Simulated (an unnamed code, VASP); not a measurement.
## TiO2 in two plane-wave programs

Wanted: the spread between two codes on one cell, functional and k mesh. The structure shown is the end of the unnamed-code relaxation below.

Program: the unnamed code. Level of theory: plane waves, with VASP 6.6.1 beside it; PBEsol. Results are calculated unless marked as measured.

## (1) The starting structure

Symmetry: I4_1/amd, No. 141, tetragonal system. Conventional cell: a = 3.845 Å, b = 3.845 Å, c = 9.291 Å, α = 90.00°, β = 90.00°, γ = 90.00°. Nearest to Ti lie 6 O at 1.96 Å. Nearest to O lie 3 Ti at 1.96 Å. Farther neighbours and most contacts between anions are not listed.

## (2) the unnamed code: relaxation, PBEsol

The unnamed code runs on its PAW soft_1 files.

This run makes the geometry at which the two programs are then compared.

input.yaml

```yaml
crystal:
  lattice:
    - [3.84495324, 0.0, 0.0]
    - [0.0, 3.84495324, 0.0]
    - [0.0, 0.0, 9.443000684]
  atoms:
    - { symbol: Ti, position: [0.0, 0.0, 0.0] }
    - { symbol: Ti, position: [0.0, 0.5, 0.25] }
    - { symbol: Ti, position: [0.5, 0.5, 0.5] }
    - { symbol: Ti, position: [0.5, 0.0, 0.75] }
    - { symbol: O, position: [0.0, 0.0, 0.2074496] }
    - { symbol: O, position: [0.0, 0.5, 0.4574496] }
    - { symbol: O, position: [0.0, 0.5, 0.0425504] }
    - { symbol: O, position: [0.0, 0.0, 0.7925504] }
    - { symbol: O, position: [0.5, 0.5, 0.7074496] }
    - { symbol: O, position: [0.5, 1.0, 0.9574496] }
    - { symbol: O, position: [0.5, 1.0, 0.5425504] }
    - { symbol: O, position: [0.5, 0.5, 0.2925504] }
kpoints:
  mp_grid: { grid: [7, 7, 3] }
scf:
  occupations: { method: fermi_dirac, width: 0.02 }
hamiltonian:
  xc: pbesol
  pseudopotentials: { kind: paw, paw: { folder: soft_1 }, xc_functional: pbe }
basis:
  ecutwfc: 600
output:
  forces: true
  stress: true
relax:
  f_tol: 0.005
  max_steps: 70
  cell: { stress_tol: 0.02, p_target: 0, fix: [a, b, alpha, beta, gamma] }
```

The run is started by

```sh
$ dft run input.yaml --threads 4 --pin off --max-ram 10240MiB --backend cpu --events-out ev --progress --plain --runs-dir out
```

Numbers of over 12 decimals in the logs are rounded to 6 here.

The log of the run:

```text
Engine: dft, aarch64-unknown-linux-gnu
Pseudopotentials: kind: paw
Pseudopotential: Ti, paw, valence charge 12, recommended cutoff 420 eV (normal), soft_1/Ti.paw
Pseudopotential: O, paw, valence charge 6, recommended cutoff 420 eV (normal), soft_1/O.paw
Functional definition: PBEsol
  exchange = pbesol_x
  correlation = pbesol_c
Crystal: 12 atoms, lattice volume = 139.602 Å³
Basis set: ecut = 600 eV, 4701 PW (Γ), exchange–correlation on 64×64×160 points (8 copies of the dense FFT grid, shifted against one another)
Bands: 60, of which v1, the nominal top of the filled ones, is band 48 counted from 1 (47 counted from 0)
Symmetry: 32 space group operations
Space group: I41/amd (ITA 141), of the structure as read, at distance tolerance 5.2e-5 Å
k-points: 20 of 147
Non-local potential: Ti, projectors of the file, l = 0: 3, l = 1: 2, l = 2: 3, l = 3: 1
Non-local potential: O, projectors of the file, l = 0: 2, l = 1: 2, l = 2: 1
PAW form: soft (Blöchl's): semilocal exchange-correlation on the pseudo side does not see the compensation charge
PAW frozen core: Ti, regenerated for the run's functional, and the local potential with it (the file was generated under x = pbe(κ = 0.804, μ = 0.219515), c = pbe(β = 0.066725))
PAW frozen core: O, regenerated for the run's functional, and the local potential with it (the file was generated under x = pbe(κ = 0.804, μ = 0.219515), c = pbe(β = 0.066725))
PAW one-centre angular grid: Ti, 590 points (default); XC on 64 Gauss nodes
PAW one-centre angular grid: O, 110 points (default); XC on 64 Gauss nodes
Initial density: superposition of atomic densities (chi_scale 0.1, normalization cell, long waves kept (reshape's long-wave potential 0.00 eV rms))
Initial wavefunctions: pseudopotential atomic-orbital guess
Functional: x = pbesol(κ = 0.804, μ = 0.123457), c = pbesol(β = 0.046)
SCF iter   1: F=—  HF=-14399.996071 eV  |F-HF|=—  |Δ(HF+E_count)|=         —  Δρ=5.16e-2  dr2=4.02e0  ethr=3.10e-3  ⟨swp⟩=5.2  Hψ=3999  notcnv=0
preconditioner: auto → Resta (q_TF=auto, 2.563 Å⁻¹)  ε∞=7.9  [insulator: Δε(μ)=2.119 eV  Ē_g=9.582 eV  σ=0.020 eV  W_gap=1.00  n_scr=38 (ndim 8)  ℏωp=25.1 eV  f_vac=0.000  D(μ)=0.00/eV (n_scr^D=0)  ε∞_Penn≈7.9]
SCF iter   2: F=—  HF=-14399.630336 eV  |F-HF|=—  |Δ(HF+E_count)|=   3.66e-1  Δρ=3.07e-2  dr2=1.49e0  ethr=3.10e-3  ⟨swp⟩=2.9  Hψ=2066  notcnv=0  defer=116
SCF iter   3: F=—  HF=-14399.389809 eV  |F-HF|=—  |Δ(HF+E_count)|=   2.41e-1  Δρ=5.74e-3  dr2=8.40e-2  ethr=1.55e-3  ⟨swp⟩=2.1  Hψ=1789  notcnv=0  defer=116
SCF iter   4: F=—  HF=-14399.403035 eV  |F-HF|=—  |Δ(HF+E_count)|=   1.32e-2  Δρ=2.49e-3  dr2=1.08e-2  ethr=8.75e-5  ⟨swp⟩=2.0  Hψ=1710  notcnv=0  defer=116
SCF iter   5: F=—  HF=-14399.410996 eV  |F-HF|=—  |Δ(HF+E_count)|=   7.96e-3  Δρ=5.96e-4  dr2=4.37e-4  ethr=1.13e-5  ⟨swp⟩=2.0  Hψ=1744  notcnv=0  defer=116
SCF iter   6: F=—  HF=-14399.411476 eV  |F-HF|=—  |Δ(HF+E_count)|=   4.79e-4  Δρ=1.35e-4  dr2=2.25e-5  ethr=4.55e-7  ⟨swp⟩=2.0  Hψ=1848  notcnv=0  defer=116
SCF iter   7: F=—  HF=-14399.411552 eV  |F-HF|=—  |Δ(HF+E_count)|=   7.63e-5  Δρ=2.98e-5  dr2=1.15e-6  ethr=2.35e-8  ⟨swp⟩=2.1  Hψ=1862  notcnv=0  defer=116
SCF iter   8: F=-14399.411555 eV  HF=-14399.411555 eV  |F-HF|=1.23e-7  |Δ(HF+E_count)|=   2.66e-6  Δρ=6.18e-6  dr2=5.66e-8  ethr=1.04e-10  ⟨swp⟩=4.9  Hψ=4207  notcnv=0
SCF 1 converged in 8 iterations: F = -14399.411555 eV  dr2 = 5.66e-8
  greatest PAW one-centre occupation: 0.998 electrons in one spin orbital (limit 2), on the Ti atom at site 3 (counted from 0), in its partial waves of l = 0
relax step   1: F+E_penalty+E_count = -14399.41155467 eV  Δ(F+E_penalty+E_count) = +0.000e0 eV  max|allowed force component| = 2.217e-1 eV/Å  Δτ_max = 0.0000 Å  P = -5.234 GPa  Ω = 139.602 Å³  fix = [a, b, alpha, beta, gamma]  reactions: a -7.561, b -7.561 GPa  (8 SCF iters, dr2 threshold 1.00e-7 eV, accepted)
[...]
relax step   2: F+E_penalty+E_count = -14399.43791478 eV  Δ(F+E_penalty+E_count) = -2.636e-2 eV  max|allowed force component| = 1.110e-1 eV/Å  Δτ_max = 0.0178 Å  P = -4.454 GPa  Ω = 138.389 Å³  energy of the carried Pulay correction = +1.326e-4 eV  fix = [a, b, alpha, beta, gamma]  reactions: a -6.611, b -6.611 GPa  (5 SCF iters, dr2 threshold 1.20e-6 eV, accepted)
[...]
relax step   3: F+E_penalty+E_count = -14399.44569099 eV  Δ(F+E_penalty+E_count) = -7.776e-3 eV  max|allowed force component| = 4.301e-3 eV/Å  Δτ_max = 0.0157 Å  P = -3.909 GPa  Ω = 137.419 Å³  energy of the carried Pulay correction = +2.394e-4 eV  fix = [a, b, alpha, beta, gamma]  reactions: a -5.848, b -5.848 GPa  (5 SCF iters, dr2 threshold 7.71e-7 eV, accepted)
[...]
relax step   4: F+E_penalty+E_count = -14399.44571778 eV  Δ(F+E_penalty+E_count) = -2.680e-5 eV  max|allowed force component| = 8.105e-4 eV/Å  Δτ_max = 0.0008 Å  P = -3.861 GPa  Ω = 137.358 Å³  energy of the carried Pulay correction = +2.461e-4 eV  fix = [a, b, alpha, beta, gamma]  reactions: a -5.797, b -5.797 GPa  (6 SCF iters, dr2 threshold 2.44e-9 eV, accepted)
[...]
relax step   5: F+E_penalty+E_count = -14399.44548174 eV  Δ(F+E_penalty+E_count) = +2.360e-4 eV  max|allowed force component| = 8.127e-4 eV/Å  Δτ_max = 0.0000 Å  P = -3.861 GPa  Ω = 137.358 Å³  fix = [a, b, alpha, beta, gamma]  reactions: a -5.798, b -5.798 GPa  stress off target by 1.12e-2 GPa on what of the cell is left free  SCF on the basis re-selected at this cell (its energy is not comparable with the rows above)  (5 SCF iters)
basis re-selected at this cell: Δ(F+E_penalty+E_count) = +2.360e-4 eV, ΔP = -0.001 GPa vs the last step (what re-selecting the basis moved, of the pressure what is left beyond the Pulay correction that the steps carried, after the strain that the cell walked since its last selection, with what the two solves' SCF thresholds leave and, on support functions, any second-order correction that the steps lacked; it is no measure of the basis error at this ecutwfc). The dense FFT grid was sized anew with the basis: this SCF ran on 32×32×75 points, the steps before it on 32×32×80, so part of this shift can come from that change (see relax.cell in the input reference). [rest of the remark cut]
SCF converged after 5 iterations
Free energy (F): -14399.445482 eV
Harris-Foulkes:  -14399.445482 eV  (|F-HF|=1.82e-11)
Internal energy: -14399.445482 eV  (E = F + TS)
E sigma→0 (E₀):  -14399.445482 eV
Fermi energy:    8.021682 eV
--- Per-component energies (eV) ---
  E_band       = -935.557307
  E_kinetic    = 2454.576499
  E_local      = -7360.321268  (includes V_loc(G=0)·N_el)
  E_nonlocal   = 654.167176
  E_hartree    = 2823.124404
  E_xc         = -1027.653556
  E_vxc        = -1307.110666  (∫ρ·V_xc dr)
  E_paw        = -5313.626711  (= ΣΔE_a)
  E_vpaw       = -1023.119378  (= ΣTr[D̂ρ^β])
  E_aug_tail   = 0.001478  (compensation charges beyond the density's cutoff)
  E_ewald      = -6630.553346
  E_core_change = 0.839841  (= ΣΔE_core)
  E_smearing   = -0.000000  (= −TS)
  E_closure    = -0.000000  (closes the sum)
  Σ components = -14399.445482   (vs F -14399.445482, Δ=0.00e0)
--- Forces (eV/Å), atoms counted from 1 ---
  atom   1  Ti     0.00000000    -0.00000000     0.00000000
  atom   2  Ti    -0.00000000     0.00000000    -0.00000000
  atom   3  Ti     0.00000000    -0.00000000    -0.00000000
  atom   4  Ti    -0.00000000     0.00000000    -0.00000000
  atom   5  O     -0.00000000     0.00000000     0.00081271
  atom   6  O      0.00000000    -0.00000000     0.00081271
  atom   7  O      0.00000000    -0.00000000    -0.00081271
  atom   8  O     -0.00000000     0.00000000    -0.00081271
  atom   9  O     -0.00000000     0.00000000     0.00081271
  atom  10  O      0.00000000    -0.00000000     0.00081271
  atom  11  O      0.00000000    -0.00000000    -0.00081271
  atom  12  O     -0.00000000     0.00000000    -0.00081271
  max |Σ_I F_I| component: 1.39e-17 eV/Å
--- Stress (GPa, compression-positive) ---
       -5.797605       0.000000      -0.000000
        0.000000      -5.797605       0.000000
       -0.000000       0.000000       0.011163
  P = ⅓ Tr σ = -3.8613 GPa (-38.613 kbar)
--- Relaxed structure (4 steps of the walk, 4 accepted, 1 SCFs on fresh bases) ---
  F+E_penalty+E_count = -14399.44548174 eV   max|allowed force component| = 8.127e-4 eV/Å   (the final SCF, on the basis selected at the relaxed cell)
  cell:  # Å, volume = 137.3584 Å³
    - [3.84495324, 0, 0]
    - [0, 3.84495324, 0]
    - [0, 0, 9.291226]
  atoms:
    - { symbol: Ti, position: [0, 0, 0] }
    - { symbol: Ti, position: [0, 0.5, 0.25] }
    - { symbol: Ti, position: [0.5, 0.5, 0.5] }
    - { symbol: Ti, position: [0.5, 0, 0.750000] }
    - { symbol: O, position: [0, 0, 0.211082] }
    - { symbol: O, position: [0, 0.5, 0.461082] }
    - { symbol: O, position: [0, 0.5, 0.038918] }
    - { symbol: O, position: [0, 0, 0.788918] }
    - { symbol: O, position: [0.5, 0.5, 0.711082] }
    - { symbol: O, position: [0.5, 1.0, 0.961082] }
    - { symbol: O, position: [0.5, 1.0, 0.538918] }
    - { symbol: O, position: [0.5, 0.5, 0.288918] }
```

Together with a second run for the bands (not shown), it took 22 s on 4 threads of Arm Neoverse V2, shared host.

Reading the cycles: dr2 is the Hartree energy of the density residual (eV), the measure of convergence; HF is the Harris–Foulkes estimate of the energy, which meets the free energy F at convergence.

## (3) VASP: single point, PBEsol, pair 1

The same cell, functional, mesh and smearing now go to VASP, with its own data sets.

Lines of VASP's logs that name or quote its potential files are left out.

INCAR

```
SYSTEM = TiO2
PREC = Accurate
ENCUT = 600
EDIFF = 1E-06
NELM = 120
ISMEAR = -1
SIGMA = 0.02
LREAL = .FALSE.
ALGO = Normal
GGA = PS
NBANDS = 60
LASPH = .TRUE.
LORBIT = 11
LWAVE = .FALSE.
LCHARG = .FALSE.
ISIF = 2
GGA_COMPAT = .FALSE.
EFERMI = MIDGAP
KPAR = 2
```

POSCAR

```
TiO2
1.0
    3.8449532400      0.0000000000      0.0000000000
    0.0000000000      3.8449532400      0.0000000000
    0.0000000000      0.0000000000      9.2912257537
Ti O
4 8
Direct
    0.0000000000      0.0000000000      0.0000000000
    0.0000000000      0.5000000000      0.2500000000
    0.5000000000      0.5000000000      0.5000000000
    0.5000000000      0.0000000000      0.7500000000
    0.0000000000      0.0000000000      0.2110819505
    0.0000000000      0.5000000000      0.4610819505
    0.0000000000      0.5000000000      0.0389180495
    0.0000000000      0.0000000000      0.7889180495
    0.5000000000      0.5000000000      0.7110819505
    0.5000000000      0.0000000000      0.9610819505
    0.5000000000      0.0000000000      0.5389180495
    0.5000000000      0.5000000000      0.2889180495
```

KPOINTS

```
Automatic mesh
0
Gamma
7 7 3
0 0 0
```

Potentials, in the order of the species: Ti_sv and O (PBE family, release 64).

The run is started by

```sh
$ mpirun -np 2 vasp_std
```

The log of the run:

```text
[banner, memory and clock lines left out]
running    2 mpi-ranks, on    1 nodes
 distrk:  each k-point on    1 cores,    2 groups
 distr:  one band on    1 cores,    1 groups

 POSCAR found type information on POSCAR TiO
 POSCAR found :  2 types and      12 ions
|                                                                             |
|               ----> ADVICE to this user running VASP <----                  |
|                                                                             |
|     You enforced a specific xc type in the INCAR file but a different       |
|     [... a line on the potential file left out ...]
|     I HOPE YOU KNOW WHAT YOU ARE DOING!                                     |
|                                                                             |

 LDA part: xc-table for (Slater+PW92), standard interpolation
 POSCAR, INCAR and KPOINTS ok, starting setup
 FFT: planning ... GRIDC
 FFT: planning ... GRID_SOFT
 FFT: planning ... GRID
 WAVECAR not read
 entering main loop
       N       E                     dE             d eps       ncg     rms          rms(c)
DAV:   1     0.159133408254E+04    0.15913E+04   -0.51409E+04  2400   0.206E+03
DAV:   2     0.195075677446E+03   -0.13963E+04   -0.13306E+04  2412   0.618E+02
DAV:   3    -0.120122404832E+03   -0.31520E+03   -0.30183E+03  3084   0.251E+02
DAV:   4    -0.143586747089E+03   -0.23464E+02   -0.23387E+02  3552   0.756E+01
DAV:   5    -0.144897735287E+03   -0.13110E+01   -0.13103E+01  3704   0.141E+01    0.446E+01
DAV:   6    -0.113443922326E+03    0.31454E+02   -0.19646E+02  3396   0.960E+01    0.173E+01
DAV:   7    -0.112786197245E+03    0.65773E+00   -0.30924E+01  3312   0.316E+01    0.116E+01
DAV:   8    -0.113134420221E+03   -0.34822E+00   -0.10283E+01  3092   0.229E+01    0.829E+00
DAV:   9    -0.112359407257E+03    0.77501E+00   -0.48265E+00  3080   0.152E+01    0.165E+00
DAV:  10    -0.112373785084E+03   -0.14378E-01   -0.30858E-01  2800   0.305E+00    0.810E-01
DAV:  11    -0.112365826033E+03    0.79591E-02   -0.41616E-02  2744   0.976E-01    0.149E-01
DAV:  12    -0.112366161049E+03   -0.33502E-03   -0.23326E-03  3380   0.312E-01    0.135E-01
DAV:  13    -0.112365994853E+03    0.16620E-03   -0.93289E-04  2888   0.155E-01    0.518E-02
DAV:  14    -0.112365962152E+03    0.32702E-04   -0.24432E-04  3372   0.801E-02    0.809E-03
DAV:  15    -0.112365966726E+03   -0.45739E-05   -0.20271E-05  2940   0.238E-02    0.609E-03
DAV:  16    -0.112365966135E+03    0.59081E-06   -0.26636E-06  1704   0.827E-03
   1 F= -.11236597E+03 E0= -.11236597E+03  d E =-.232803E-22
```

Parts of OUTCAR (step 3):

```text
ion  position               nearest neighbor table
   1  0.000  0.000  0.000-   7 1.96  10 1.96   7 1.96  10 1.96   8 1.96   5 1.96
   2  0.000  0.500  0.250-   5 1.96  12 1.96   5 1.96  12 1.96   7 1.96   6 1.96
   3  0.500  0.500  0.500-   6 1.96  11 1.96  11 1.96   6 1.96   9 1.96  12 1.96
   4  0.500  0.000  0.750-   8 1.96   9 1.96   9 1.96   8 1.96  10 1.96  11 1.96
   5  0.000  0.000  0.211-   2 1.96   2 1.96   1 1.96
   6  0.000  0.500  0.461-   3 1.96   3 1.96   2 1.96
   7  0.000  0.500  0.039-   1 1.96   1 1.96   2 1.96
   8  0.000  0.000  0.789-   4 1.96   4 1.96   1 1.96
   9  0.500  0.500  0.711-   4 1.96   4 1.96   3 1.96
  10  0.500  0.000  0.961-   1 1.96   1 1.96   4 1.96
  11  0.500  0.000  0.539-   3 1.96   3 1.96   4 1.96
  12  0.500  0.500  0.289-   2 1.96   2 1.96   3 1.96

  LATTYP: Found a simple tetragonal cell.
 ALAT       =     3.8449532400
 C/A-ratio  =     2.4164730164

 Subroutine GETGRP returns: Found 16 space group operations
 (whereof  8 operations were pure point group operations)

The static configuration has the point symmetry D_2d.
 The point group associated with its full space group is D_4h.

 Found     20 irreducible k-points:

   k-points           NKPTS =     20   k-points in BZ     NKDIM =     20   number of bands    NBANDS=     60

   dimension x,y,z NGX =    32 NGY =   32 NGZ =   80
   dimension x,y,z NGXF=    64 NGYF=   64 NGZF=  160

   ENCUT  =  600.0 eV  44.10 Ry    6.64 a.u.   7.68  7.68 18.56*2*pi/ulx,y,z

   NELECT =      96.0000    total number of electrons

 k-points in reciprocal lattice and weights: Automatic mesh
   0.00000000  0.00000000  0.00000000       0.007
   0.14285714  0.00000000  0.00000000       0.027
   0.28571429  0.00000000  0.00000000       0.027
   0.42857143  0.00000000  0.00000000       0.027
   0.14285714  0.14285714  0.00000000       0.027
   0.28571429  0.14285714  0.00000000       0.054
   0.42857143  0.14285714  0.00000000       0.054
   0.28571429  0.28571429  0.00000000       0.027
   0.42857143  0.28571429  0.00000000       0.054
[...]
0.42857143  0.28571429  0.33333333       0.109
   0.42857143  0.42857143  0.33333333       0.054

 average (electrostatic) potential at core
       1 -77.0898       2 -77.0898       3 -77.0898       4 -77.0898       5 -70.4006
       6 -70.4006       7 -70.4006       8 -70.4006       9 -70.4006      10 -70.4006
      11 -70.4006      12 -70.4006

 E-fermi :   4.1704

 k-point     1 :       0.0000    0.0000    0.0000
  band No.  band energies     occupation
    ...
     44       2.5205      2.00000
     45       2.6853      2.00000
     46       2.6853      2.00000
     47       3.0085      2.00000
     48       3.0085      2.00000
     49       5.1259      0.00000
     50       5.5355      0.00000
     51       5.5355      0.00000
     52       5.9779      0.00000
     53       6.8467      0.00000
    ...

 k-point     2 :       0.1429    0.0000    0.0000
  band No.  band energies     occupation
    ...
     44       2.4474      2.00000
     45       2.4727      2.00000
     46       2.6930      2.00000
     47       2.7267      2.00000
     48       2.7557      2.00000
     49       5.5674      0.00000
     50       5.6514      0.00000
     51       5.9194      0.00000
     52       6.0499      0.00000
     53       6.5260      0.00000
    ...

 k-point     3 :       0.2857    0.0000    0.0000
  band No.  band energies     occupation
    ...
     44       2.3718      2.00000
     45       2.3985      2.00000
     46       2.4383      2.00000
     47       2.5045      2.00000
     48       2.5944      2.00000
     49       5.9182      0.00000
     50       6.2084      0.00000
     51       6.2927      0.00000
     52       6.3777      0.00000
     53       6.4195      0.00000
    ...

  Total       -4.6658963     -4.6658963      0.4762245      0.0000000      0.0000000      0.0000000
  in kB      -54.4240085    -54.4240085      5.5547846      0.0000000      0.0000000      0.0000000
  external PRESSURE =     -34.4310774 kB  Pullay stress =       0.0000000 kB

  energy-cutoff  :      600.00
  volume of cell :      137.36
      direct lattice vectors                 reciprocal lattice vectors
     3.844953240  0.000000000  0.000000000     0.260081186  0.000000000  0.000000000
     0.000000000  3.844953240  0.000000000     0.000000000  0.260081186  0.000000000
     0.000000000  0.000000000  9.291225754     0.000000000  0.000000000  0.107628426

 POSITION                                       TOTAL-FORCE (eV/Angst)
 -----------------------------------------------------------------------------------
      0.00000      0.00000      0.00000         0.000000     -0.000000     -0.000000
      0.00000      1.92248      2.32281         0.000000      0.000000     -0.000000
      1.92248      1.92248      4.64561        -0.000000     -0.000000     -0.000000
      1.92248      0.00000      6.96842        -0.000000      0.000000     -0.000000
      0.00000      0.00000      1.96121        -0.000000     -0.000000      0.027274
      0.00000      1.92248      4.28402         0.000000     -0.000000      0.027274
      0.00000      1.92248      0.36160        -0.000000      0.000000     -0.027274
      0.00000      0.00000      7.33002        -0.000000      0.000000     -0.027274
      1.92248      1.92248      6.60682         0.000000     -0.000000      0.027274
      1.92248      0.00000      8.92963         0.000000     -0.000000      0.027274
      1.92248      0.00000      5.00721        -0.000000      0.000000     -0.027274
      1.92248      1.92248      2.68440        -0.000000      0.000000     -0.027274
 -----------------------------------------------------------------------------------
    total drift:                                0.000000      0.000000      0.000000

  FREE ENERGIE OF THE ION-ELECTRON SYSTEM (eV)
  ---------------------------------------------------
  free  energy   TOTEN  =      -112.3659661348 eV

  energy  without entropy=     -112.3659661348  energy(sigma->0) =     -112.36596613

 total charge
# of ion       s       p       d       tot
------------------------------------------
    1        2.224   6.300   1.749  10.273
    2        2.224   6.300   1.749  10.273
    3        2.224   6.300   1.749  10.273
    4        2.224   6.300   1.749  10.273
    5        1.563   3.479   0.000   5.042
    6        1.563   3.479   0.000   5.042
    7        1.563   3.479   0.000   5.042
    8        1.563   3.479   0.000   5.042
    9        1.563   3.479   0.000   5.042
   10        1.563   3.479   0.000   5.042
   11        1.563   3.479   0.000   5.042
   12        1.563   3.479   0.000   5.042
--------------------------------------------------
tot         21.398  53.032   6.996  81.425

[... 3 further parts left out ...]
```

This run has no spin polarisation, so a moment on Ti, if there is one, isn't seen.

[end of part 1 of 2]

[Lines on the potential files, build, host, timing and source positions are cut from VASP's logs without a mark.]

[Logs are printed without paths, hosts, clocks, repeated set-up lines and the standing remarks that a program may print on its own settings, such as how far it seeks lower states.]

[Hosts, paths, dates, database ids (printed as entryN), source tags and the programs' standing remarks are cut or masked in the printed files.]

[VASP runs that did not converge can be left out without a line of their own.]
